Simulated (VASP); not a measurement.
# TaGa3 (I4/mmm) in VASP: a series of runs, part 2 of 2

VASP 6.6.1. Earlier steps stand in the parts before.

**5. Single point, PBEsol**

Contents of INCAR:

```
  ALGO = Normal
  EDIFF = 1E-6
  ENCUT = 520
  GGA = PS
  ISIF = 2
  ISMEAR = -1
  LASPH = True
  LCHARG = False
  LREAL = False
  LWAVE = False
  NBANDS = 33
  NELM = 60
  PREC = Accurate
  SIGMA = 0.1
```

Contents of KPOINTS:

```
k-points
0
Gamma
  7 7 7
```

Contents of POSCAR:

```
TaGa3
1.0
   -1.8950000000      1.8950000000      4.4700000000
    1.8950000000     -1.8950000000      4.4700000000
    1.8950000000      1.8950000000     -4.4700000000
Ta Ga
1 3
Direct
    0.0000000000      0.0000000000      0.0000000000
    0.5000000000      0.5000000000      0.0000000000
    0.7500000000      0.2500000000      0.5000000000
    0.2500000000      0.7500000000      0.5000000000
```

Potentials or basis: VASP PAW PBE potentials, release 64 (Ta_pv, Ga_d).

Run with:

```sh
$ cat potpaw_PBE.64/Ta_pv/POTCAR potpaw_PBE.64/Ga_d/POTCAR > POTCAR
$ mpirun -np 1 vasp_std > vasp.out
```

OUTCAR:

```text
EDIFF = 1E-6
   ENCUT = 520
   GGA = PS
   ISIF = 2
   ISMEAR = -1
   LASPH = True
   LREAL = False
   NELM = 60
   PREC = Accurate

 ion  position               nearest neighbor table
   1  0.000  0.000  0.000-   2 2.68   2 2.68   2 2.68   2 2.68   4 2.93   3 2.93   4 2.93   4 2.93
                             3 2.93   3 2.93   4 2.93   3 2.93
   2  0.500  0.500  0.000-   1 2.68   1 2.68   1 2.68   1 2.68
   3  0.750  0.250  0.500-   4 2.68   4 2.68   4 2.68   4 2.68   1 2.93   1 2.93   1 2.93   1 2.93

   4  0.250  0.750  0.500-   3 2.68   3 2.68   3 2.68   3 2.68   1 2.93   1 2.93   1 2.93   1 2.93

  LATTYP: Found a body centered tetragonal cell.
 ALAT       =     3.7900000000
 C/A-ratio  =     2.3588390501

  Lattice vectors:

 A1 = (  -1.8950000000,   1.8950000000,   4.4700000000)
 A2 = (   1.8950000000,  -1.8950000000,   4.4700000000)
 A3 = (   1.8950000000,   1.8950000000,  -4.4700000000)

Analysis of symmetry for initial positions (statically):
=====================================================================
 Subroutine PRICEL returns:
 Original cell was already a primitive cell.

[... 172 lines left out ...]
 E-fermi :   7.3344     XC(G=0): -12.3622

 val. band max:        7.3178488779   @ k =  -0.2857   0.4286   0.2857
 cond. band min:       7.4515024910   @ k =  -0.1429  -0.1429   0.1429
 fundamental gap:      0.1336536131
 Fermi energy:         7.3344112507

 k-point     1 :       0.0000    0.0000    0.0000
  band No.  band energies     occupation
      1     -27.5853      2.00000
      2     -27.5853      2.00000
      3     -27.4388      2.00000
      4      -8.2561      2.00000
      5      -8.1247      2.00000
      6      -8.1185      2.00000
[... 853 lines left out ...]
     32      13.0193      0.00000
     33      14.1874      0.00000

 [... further k-points ...]

------------------------ aborting loop because EDIFF is reached ----------------------------------------

  FORCE on cell =-STRESS in cart. coord.  units (eV):
  Direction    XX          YY          ZZ          XY          YZ          ZX
  --------------------------------------------------------------------------------------
  -------------------------------------------------------------------------------------
  Total       -1.1523867     -1.1523867     -3.3823558      0.0000000     -0.0000000      0.0000000
  in kB      -28.7556289    -28.7556289    -84.4002878      0.0000000     -0.0000000      0.0000000
  external PRESSURE =     -47.3038485 kB  Pullay stress =       0.0000000 kB

 VOLUME and BASIS-vectors are now :
 -----------------------------------------------------------------------------
  energy-cutoff  :      520.00
  volume of cell :       64.21
      direct lattice vectors                 reciprocal lattice vectors
    -1.895000000  1.895000000  4.470000000     0.000000000  0.263852243  0.111856823
     1.895000000 -1.895000000  4.470000000     0.263852243  0.000000000  0.111856823
     1.895000000  1.895000000 -4.470000000     0.263852243  0.263852243  0.000000000

 POSITION                                       TOTAL-FORCE (eV/Angst)
 -----------------------------------------------------------------------------------
      0.00000      0.00000      0.00000         0.000000      0.000000      0.000000
      0.00000      0.00000      4.47000         0.000000      0.000000      0.000000
     -0.00000      1.89500      2.23500        -0.000000      0.000000      0.000000
      1.89500     -0.00000      2.23500         0.000000     -0.000000     -0.000000
 -----------------------------------------------------------------------------------
    total drift:                               -0.000000     -0.000000      0.000000

  FREE ENERGIE OF THE ION-ELECTRON SYSTEM (eV)
  ---------------------------------------------------
  free  energy   TOTEN  =       -23.4604155161 eV

  energy  without entropy=      -23.4257429438  energy(sigma->0) =      -23.44307923
```

OSZICAR:

```text
N       E                     dE             d eps       ncg     rms          rms(c)
DAV:   1     0.382094435256E+03    0.38209E+03   -0.24166E+04  2880   0.278E+03
DAV:   2     0.188617764377E+02   -0.36323E+03   -0.35180E+03  2752   0.551E+02
DAV:   3    -0.229582942568E+02   -0.41820E+02   -0.41025E+02  3098   0.152E+02
DAV:   4    -0.242999682080E+02   -0.13417E+01   -0.13291E+01  3220   0.290E+01
DAV:   5    -0.243311239138E+02   -0.31156E-01   -0.31117E-01  3432   0.427E+00    0.131E+01
DAV:   6    -0.235878530221E+02    0.74327E+00   -0.20043E+00  3054   0.995E+00    0.555E+00
DAV:   7    -0.234837646411E+02    0.10409E+00   -0.24814E-01  3404   0.535E+00    0.259E+00
DAV:   8    -0.234619241766E+02    0.21840E-01   -0.68581E-02  3027   0.334E+00    0.252E-01
DAV:   9    -0.234603927807E+02    0.15314E-02   -0.63604E-03  3269   0.213E+00    0.915E-02
DAV:  10    -0.234604057139E+02   -0.12933E-04   -0.19211E-03  3219   0.715E-01    0.403E-02
DAV:  11    -0.234604124633E+02   -0.67494E-05   -0.45985E-04  3143   0.356E-01    0.113E-02
DAV:  12    -0.234604135744E+02   -0.11111E-05   -0.52163E-05  3240   0.163E-01    0.463E-03
DAV:  13    -0.234604156211E+02   -0.20466E-05   -0.20524E-05  3449   0.374E-02    0.194E-03
DAV:  14    -0.234604155161E+02    0.10494E-06   -0.18542E-06  1713   0.192E-02
   1 F= -.23460416E+02 E0= -.23443079E+02  d E =-.346726E-01
```

stdout:

```text
POSCAR found type information on POSCAR TaGa
 POSCAR found :  2 types and       4 ions
 scaLAPACK will be used
 -----------------------------------------------------------------------------
|                                                                             |
|                                                                             |
|     You enforced a specific xc type in the INCAR file but a different       |
|     I HOPE YOU KNOW WHAT YOU ARE DOING!                                     |
|                                                                             |
 -----------------------------------------------------------------------------

 LDA part: xc-table for (Slater+PW92), standard interpolation
 POSCAR, INCAR and KPOINTS ok, starting setup
 FFT: planning ... GRIDC
 FFT: planning ... GRID_SOFT
 FFT: planning ... GRID
 WAVECAR not read
 entering main loop
```

Run time: 4 min. Hardware: 1 thread of Intel Xeon 8259CL, shared host; peak memory 0.28 GiB.

What came out:

| Item | Value |
| --- | --- |
| Free energy | -23.4604 eV |
| Pressure | -4.7 GPa |
| Band gap on the k mesh | zero (bands 25 and 26 overlap by 0.70 eV) |

Stress tensor (GPa, compression positive):
```
-2.88  0.00  0.00
 0.00 -2.88  0.00
 0.00  0.00 -8.44
```

Caveat: the stress differs along the axes, from -8 to -3 GPa; the PAW data sets were made with another functional, which shifts forces and pressure a little; spin-orbit coupling is left out, which moves the levels of the heavy elements.

**6. Summary**

| k mesh | gap on the mesh (eV) | pressure (GPa) |
| --- | --- | --- |
| 3 × 3 × 3 | none | -2.9 |
| 4 × 4 × 4 | none | -4.6 |
| 5 × 5 × 5 | none | -4.6 |
| 7 × 7 × 7 | none | -4.7 |

Alike in all rows: task single point; level PBEsol; potentials or basis VASP PAW PBE potentials, release 64 (Ta_pv, Ga_d); no spin polarisation; cell as given; cutoff (eV) 520; smearing fermi-dirac 0.1 eV.

Caveats: some runs use coarse meshes; the PAW data sets were made with another functional, which shifts forces and pressure a little; spin-orbit coupling is left out, which moves the levels of the heavy elements; the stress differs along the axes, from -8 to -3 GPa (at least some runs).

Total energies depend on the potentials used, so only differences within one code and one set of settings carry meaning.

The gap in the log of VASP goes by the Fermi energy; the results here count the filled bands.